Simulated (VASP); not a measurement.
# ZrPbO3 (P2/m) in VASP: notebook

ZrPbO3 is run at these levels: PBEsol; tasks: single point.

Program: VASP 6.6.1. These are calculated values, not measurements. Logs are shortened: lines on timing, memory, paths and dates and some standing lists are left out, and cuts for length are marked.

## Step 1: The cell of the first run

It takes space group P2/m (No. 10, monoclinic). Conventional cell: a = 4.032 Å, b = 4.141 Å, c = 4.143 Å, α = 90.00°, β = 93.09°, γ = 90.00°. Zr (site symmetry 2/m) has 6 O at 2.02 to 2.07 Å within 2.7 Å. Pb (site symmetry 2/m) has 12 O at 2.81 to 2.97 Å and 8 Zr at 3.49 to 3.62 Å within 3.7 Å. O (site symmetry 2/m) has 2 Zr at 2.07 Å within 2.7 Å. Within 2.7 Å of O (site symmetry 2/m) lie 2 Zr at 2.02 Å. O (site symmetry 2/m) has 2 Zr at 2.07 Å within 2.7 Å.

## Step 2: Single point, PBEsol (engineering shear strain xz -0.0533, normal strain along z -0.0267)

The input, INCAR:

```
  PREC = Accurate
  ENCUT = 600
  EDIFF = 1E-6
  ISMEAR = 0
  SIGMA = 0.05
  LREAL = False
  LASPH = True
  NELM = 120
  ALGO = Normal
  ISIF = 2
  LWAVE = False
  LCHARG = False
  GGA = PS
  NBANDS = 30
  GGA_COMPAT = False
```

The input, KPOINTS:

```
Automatic mesh
0
Gamma
  8 8 8
```

The input, POSCAR:

```
ZrPbO3
1.0
    4.1411569010      0.0000000000     -0.1103618314
    0.0000000000      4.1411569010      0.0000000000
   -0.1103618314      0.0000000000      4.0305880117
Zr Pb O
1 1 3
Direct
    0.0000000000      0.0000000000      0.0000000000
    0.5000000000      0.5000000000      0.5000000000
    0.5000000000      0.0000000000      0.0000000000
    0.0000000000      0.0000000000      0.5000000000
    0.0000000000      0.5000000000      0.0000000000
```

Potentials or basis: VASP PAW PBE potentials, release 64 (Zr_sv, Pb_d, O).

Command:

```sh
$ cat potpaw_PBE.64/Zr_sv/POTCAR potpaw_PBE.64/Pb_d/POTCAR potpaw_PBE.64/O/POTCAR > POTCAR
$ mpirun -np 1 vasp_std > vasp.out
```

OUTCAR:

```text
PREC = Accurate
   ENCUT = 600
   EDIFF = 1E-6
   ISMEAR = 0
   LREAL = False
   LASPH = True
   NELM = 120
   ISIF = 2
   GGA = PS

 ion  position               nearest neighbor table
   1  0.000  0.000  0.000-   4 2.02   4 2.02   5 2.07   5 2.07   3 2.07   3 2.07   2 3.49   2 3.49
                             2 3.49   2 3.49   2 3.62   2 3.62   2 3.62   2 3.62
   2  0.500  0.500  0.500-   5 2.81   5 2.81   3 2.89   3 2.89   3 2.89   3 2.89   4 2.93   4 2.93
                             4 2.93   4 2.93   5 2.97   5 2.97   1 3.49   1 3.49   1 3.49   1 3.49
   3  0.500  0.000  0.000-   1 2.07   1 2.07   2 2.89   2 2.89   2 2.89   2 2.89
   4  0.000  0.000  0.500-   1 2.02   1 2.02   2 2.93   2 2.93   2 2.93   2 2.93
   5  0.000  0.500  0.000-   1 2.07   1 2.07   2 2.81   2 2.81   2 2.97   2 2.97

  LATTYP: Found a simple monoclinic cell.
 ALAT       =     4.0320986414
 B/A-ratio  =     1.0270475178
 C/A-ratio  =     1.0274121692
 COS(beta)  =    -0.0539916623

  Lattice vectors:

 A1 = (  -0.1103618314,   0.0000000000,   4.0305880117)
 A2 = (   0.0000000000,  -4.1411569010,   0.0000000000)
 A3 = (   4.1411569010,   0.0000000000,  -0.1103618314)

Analysis of symmetry for initial positions (statically):
=====================================================================
 Subroutine PRICEL returns:
 Original cell was already a primitive cell.

 Routine SETGRP: Setting up the symmetry group for a
 simple monoclinic supercell.

 Subroutine GETGRP returns: Found  4 space group operations
 (whereof  4 operations were pure point group operations)
 out of a pool of  4 trial point group operations.

The static configuration has the point symmetry C_2h.

Analysis of symmetry for dynamics (positions and initial velocities):
=====================================================================
 Subroutine PRICEL returns:
 Original cell was already a primitive cell.

 Routine SETGRP: Setting up the symmetry group for a
 simple monoclinic supercell.

 Subroutine GETGRP returns: Found  4 space group operations
 (whereof  4 operations were pure point group operations)
 out of a pool of  4 trial point group operations.

The dynamic configuration has the point symmetry C_2h.

 Subroutine INISYM returns: Found  4 space group operations
 (whereof  4 operations are pure point group operations),
 and found     1 'primitive' translations

----------------------------------------------------------------------------------------

                                     Primitive cell

  volume of cell :      69.0708

  direct lattice vectors                    reciprocal lattice vectors
     4.141156901  0.000000000 -0.110361831     0.241654751  0.000000000  0.006616767
     0.000000000  4.141156901  0.000000000     0.000000000  0.241478414  0.000000000
    -0.110361831  0.000000000  4.030588012     0.006616767  0.000000000  0.248283932

  length of vectors
     4.142627211  4.141156901  4.032098641     0.241745321  0.241478414  0.248372084

  position of ions in fractional coordinates (direct lattice)
     0.000000000  0.000000000  0.000000000
     0.500000000  0.500000000  0.500000000
     0.500000000  0.000000000  1.000000000
     1.000000000  0.000000000  0.500000000
     0.000000000  0.500000000  0.000000000

  ion indices of the primitive-cell ions
   primitive index   ion index
                 1           1
                 2           2
                 3           3
                 4           4
                 5           5

----------------------------------------------------------------------------------------

 KPOINTS: Automatic mesh

Automatic generation of k-mesh.
 Grid dimensions read from file:
 generate k-points for:    8    8    8

 Generating k-lattice:

  Cartesian coordinates                     Fractional coordinates (reciprocal lattice)
     0.030206844  0.000000000  0.000827096     0.125000000  0.000000000 -0.000000000
     0.000000000  0.030184802  0.000000000     0.000000000  0.125000000  0.000000000
     0.000827096  0.000000000  0.031035491    -0.000000000  0.000000000  0.125000000

  Length of vectors
     0.030218165  0.030184802  0.031046511

  Shift w.r.t. Gamma in fractional coordinates (k-lattice)
     0.000000000  0.000000000  0.000000000

 Subroutine IBZKPT returns following result:
 ===========================================

 Found    170 irreducible k-points:

 Following reciprocal coordinates:
            Coordinates               Weight
  0.000000  0.000000  0.000000      1.000000
  0.125000  0.000000  0.000000      2.000000
  0.250000  0.000000  0.000000      2.000000
  0.375000  0.000000  0.000000      2.000000
  0.500000  0.000000  0.000000      1.000000
  0.000000  0.125000  0.000000      2.000000
[... 16 lines left out ...]
  0.250000  0.500000  0.000000      2.000000
  0.375000  0.500000  0.000000      2.000000
 [... further k-points ...]
   k-points           NKPTS =    170   k-points in BZ     NKDIM =    170   number of bands    NBANDS=     30
   number of dos      NEDOS =    301   number of ions     NIONS =      5
   total plane-waves  NPLWV =  41472
   dimension x,y,z NGX =    36 NGY =   36 NGZ =   32
   dimension x,y,z NGXF=    72 NGYF=   72 NGZF=   64
   ions per type =               1   1   3
   NGX,Y,Z   is equivalent  to a cutoff of  14.45, 14.45, 13.19 a.u.
   NGXF,Y,Z  is equivalent  to a cutoff of  28.89, 28.90, 26.39 a.u.
 SYSTEM =  unknown system
   PREC   = accura    normal or accurate (medium, high low for compatibility)
   ISTART =      0    job   : 0-new  1-cont  2-samecut
   ICHARG =      2    charge: 1-file 2-atom 10-const
   ISPIN  =      1    spin polarized calculation?
   LNONCOLLINEAR =      F non collinear calculations
   LSORBIT =      F    spin-orbit coupling
   LASPH  =      T    aspherical Exc in radial PAW
   ENCUT  =  600.0 eV  44.10 Ry    6.64 a.u.   8.27  8.27  8.05*2*pi/ulx,y,z
   NELM   =    120;   NELMIN=  2; NELMDL= -5     # of ELM steps
   EDIFF  = 0.1E-05   stopping-criterion for ELM
   LREAL  =      F    real-space projection
[... 7 lines left out ...]
   TEBEG  =    0.0;   TEEND  =   0.0 temperature during run
   PSTRESS=    0.0 pullay stress
   NELECT =      44.0000    total number of electrons
   NUPDOWN=      -1.0000    fix difference up-down
   EMIN   =  10.00;   EMAX   =-10.00  energy-range for DOS
   EFERMI =   0.00;   METHOD = LEGACY
   ISMEAR =     0;   SIGMA  =   0.05  broadening in eV -4-tet -1-fermi 0-gaus
   EFERMI_NEDOS =   21; number of points for ismear=-14 and -15
   IALGO  =     38    algorithm
   IMIX   =      4    mixing-type and parameters
     AMIX     =   0.40;   BMIX     =  1.00
     AMIX_MAG =   1.60;   BMIX_MAG =  1.00
  volume/ion in A,a.u.               =      13.81        93.22
  Fermi-wavevector in a.u.,A,eV,Ry     =   1.408621  2.661908 26.996856  1.984213
  Thomas-Fermi vector in A             =   2.530760
   LORBIT       =      0    0 simple, 1 ext, 2 COOP (PROOUT), +10 PAW based schemes
   GGA     = PS    functional components
   LHFCALC =     F    Hartree Fock is set to
   AEXX    =    0.0000 exact exchange contribution
   IVDW    =     0    specifies the selected vdW correction
   LEPSILON=     F    determine dielectric tensor
   LRPA    =     F    only Hartree local field effects (RPA)
 non-spin polarized calculation
 Gauss-broadening in eV      SIGMA  =   0.05
  energy-cutoff  :      600.00
  volume of cell :       69.07
 maximum number of plane-waves:      2328
 NGX is ok and might be reduce to    36
   NGX = 17   NGY = 17   NGZ = 17

 number of electron      44.0000000 magnetization

 Free energy of the ion-electron system (eV)
  ---------------------------------------------------
  ext. energy  EPLUGINS =         0.00000000
  ---------------------------------------------------
  free energy    TOTEN  =       -40.99642623 eV

  energy without entropy =      -40.99642623  energy(sigma->0) =      -40.99642623

 E-fermi :   6.2103     XC(G=0): -11.4247

 val. band max:        5.8152308875   @ k =   0.0000   0.0000   0.5000
 cond. band min:       7.9702338821   @ k =   0.0000   0.0000   0.5000
 fundamental gap:      2.1550029946
 Fermi energy:         6.2103455500

 k-point     1 :       0.0000    0.0000    0.0000
  band No.  band energies     occupation
      1     -40.9069      2.00000
      2     -19.2394      2.00000
      3     -19.1768      2.00000
      4     -19.1678      2.00000
      5     -11.1628      2.00000
      6     -10.7340      2.00000
[... 22 lines left out ...]
     29      13.4188      0.00000
     30      13.8037      0.00000

 k-point     2 :       0.1250    0.0000    0.0000
  band No.  band energies     occupation
      1     -40.9063      2.00000
      2     -19.2463      2.00000
      3     -19.2081      2.00000
      4     -19.1757      2.00000
      5     -11.0991      2.00000
      6     -10.7092      2.00000
[... 22 lines left out ...]
     29      13.6848      0.00000
     30      14.1516      0.00000

 k-point     3 :       0.2500    0.0000    0.0000
  band No.  band energies     occupation
      1     -40.9048      2.00000
      2     -19.3362      2.00000
      3     -19.2280      2.00000
      4     -19.1732      2.00000
      5     -10.9909      2.00000
      6     -10.6465      2.00000
[... 22 lines left out ...]
     29      13.7865      0.00000
     30      15.2296      0.00000

 k-point     4 :       0.3750    0.0000    0.0000
  band No.  band energies     occupation
      1     -40.9033      2.00000
      2     -19.4414      2.00000
      3     -19.2270      2.00000
      4     -19.1706      2.00000
      5     -10.9133      2.00000
      6     -10.5720      2.00000
[... 616 lines left out ...]
     29      14.2469      0.00000
     30      16.5485      0.00000

 k-point    23 :       0.2500    0.5000    0.0000
  band No.  band energies     occupation
      1     -40.9005      2.00000
      2     -19.4828      2.00000
      3     -19.3260      2.00000
      4     -19.2202      2.00000
      5     -10.8913      2.00000
      6     -10.0218      2.00000
[... 22 lines left out ...]
     29      14.8624      0.00000
     30      17.1311      0.00000

 k-point    24 :       0.3750    0.5000    0.0000
  band No.  band energies     occupation
      1     -40.8991      2.00000
      2     -19.4783      2.00000
      3     -19.4294      2.00000
      4     -19.2189      2.00000
      5     -10.9353      2.00000
      6      -9.9223      2.00000
[... 22 lines left out ...]
     29      15.0713      0.00000
     30      17.8917      0.00000

 [... further k-points ...]

------------------------ aborting loop because EDIFF is reached ----------------------------------------

  FORCE on cell =-STRESS in cart. coord.  units (eV):
  Direction    XX          YY          ZZ          XY          YZ          ZX
  --------------------------------------------------------------------------------------
  -------------------------------------------------------------------------------------
  Total        1.2375978      1.2229801      4.4676292      0.0000000      0.0000000      1.5240123
  in kB       28.7074995     28.3684238    103.6317784      0.0000000      0.0000000     35.3512113
  external PRESSURE =      53.5692339 kB  Pullay stress =       0.0000000 kB

 VOLUME and BASIS-vectors are now :
 -----------------------------------------------------------------------------
  energy-cutoff  :      600.00
  volume of cell :       69.07
      direct lattice vectors                 reciprocal lattice vectors
     4.141156901  0.000000000 -0.110361831     0.241654751  0.000000000  0.006616767
     0.000000000  4.141156901  0.000000000     0.000000000  0.241478414  0.000000000
    -0.110361831  0.000000000  4.030588012     0.006616767  0.000000000  0.248283932

 POSITION                                       TOTAL-FORCE (eV/Angst)
 -----------------------------------------------------------------------------------
      0.00000      0.00000      0.00000         0.000000      0.000000      0.000000
      2.01540      2.07058      1.96011         0.000000      0.000000      0.000000
      2.07058      0.00000     -0.05518        -0.000000      0.000000      0.000000
     -0.05518      0.00000      2.01529         0.000000      0.000000      0.000000
      0.00000      2.07058      0.00000         0.000000      0.000000      0.000000
 -----------------------------------------------------------------------------------
    total drift:                                0.000000      0.000000     -0.000000

  FREE ENERGIE OF THE ION-ELECTRON SYSTEM (eV)
  ---------------------------------------------------
  free  energy   TOTEN  =       -40.9964262313 eV

  energy  without entropy=      -40.9964262313  energy(sigma->0) =      -40.99642623
```

It took 7.3 min on 1 thread of Oxide Virtual Turin-like, shared host; peak memory 0.47 GiB.

Results:

| Property | Result |
| --- | --- |
| Free energy | -40.9964 eV |
| Pressure | 5.4 GPa |
| Band gap on the k mesh | 2.15 eV |

Caveat: the cell differs from its parent crystal (engineering shear strain xz -0.0533, normal strain along z -0.0267); the stress differs along the axes, from 3 to 10 GPa; the PAW data sets were made with another functional, which shifts forces and pressure a little; spin-orbit coupling is left out, which moves the levels of the heavy elements. A k mesh can miss the band edges.

## Step 3: Single point, PBEsol (engineering shear strain xz -0.0800, normal strain along z -0.0133)

The input, INCAR:

```
SYSTEM = ZrPbO3
PREC = Accurate ; ENCUT = 600
EDIFF = 1E-6 ; ISMEAR = 0
SIGMA = 0.05 ; LREAL = .FALSE.
LASPH = .TRUE. ; NELM = 120
ALGO = Normal ; ISIF = 2
LWAVE = .FALSE. ; LCHARG = .TRUE.
GGA = PS ; LELF = .TRUE.
LVHAR = .TRUE. ; NBANDS = 30
GGA_COMPAT = .FALSE.
```

The input, KPOINTS:

```
Automatic mesh
0
G
  8 8 8
  0 0 0
```

POSCAR: that of step 2 with these lines changed.

```diff
@@ -2,5 +2,5 @@
 1.0
-    4.1411569010      0.0000000000     -0.1103618314
+    4.1411569010      0.0000000000     -0.1656462760
     0.0000000000      4.1411569010      0.0000000000
-   -0.1103618314      0.0000000000      4.0305880117
+   -0.1656462760      0.0000000000      4.0860795142
 Zr Pb O
```

Potentials or basis: VASP PAW PBE potentials, release 64 (Zr_sv, Pb_d, O).

Command:

```sh
$ cat potpaw_PBE.64/Zr_sv/POTCAR potpaw_PBE.64/Pb_d/POTCAR potpaw_PBE.64/O/POTCAR > POTCAR
$ mpirun -np 1 vasp_std > vasp.out
```

Wall time 10 min (1 thread of Oxide Virtual Turin-like, shared host); peak memory 0.49 GiB.

The run converged. Its results:

* Free energy: -40.9905 eV
* Pressure: 2.8 GPa
* Band gap on the k mesh: 2.01 eV (least direct gap 2.13 eV)

Stress tensor (GPa, compression positive):
```
1.67 0.00 5.32
0.00 1.66 0.00
5.32 0.00 5.04
```

Levels at points of the mesh, in eV from the valence-band top:
```csv
k point,band 19,band 20,band 21,band 22,band 23,band 24,band 25,band 26
"(0.00, 0.00, 0.00)",-1.05,-0.51,-0.50,-0.30,3.50,3.61,3.70,6.25
"(0.50, 0.00, 0.00)",-1.42,-0.55,-0.47,-0.07,2.29,3.54,5.06,5.12
"(0.00, 0.50, 0.00)",-1.38,-0.64,-0.27,-0.12,2.01,3.99,4.90,5.16
"(0.50, 0.50, 0.00)",-2.15,-1.44,-0.75,-0.13,4.30,4.35,4.39,5.79
"(0.00, 0.00, 0.50)",-1.41,-0.56,-0.54,-0.02,2.21,3.51,5.04,5.17
"(0.50, 0.00, 0.50)",-2.12,-1.69,-0.89,0.00,4.14,4.20,4.79,5.71
"(0.00, 0.50, 0.50)",-2.28,-1.56,-0.84,-0.09,4.24,4.40,4.41,5.84
"(0.50, 0.50, 0.50)",-3.67,-0.21,-0.09,-0.03,5.33,5.69,6.11,7.07
```

Caveat: the cell differs from its parent crystal (engineering shear strain xz -0.0800, normal strain along z -0.0133); the PAW data sets were made with another functional, which shifts forces and pressure a little; spin-orbit coupling is left out, which moves the levels of the heavy elements.
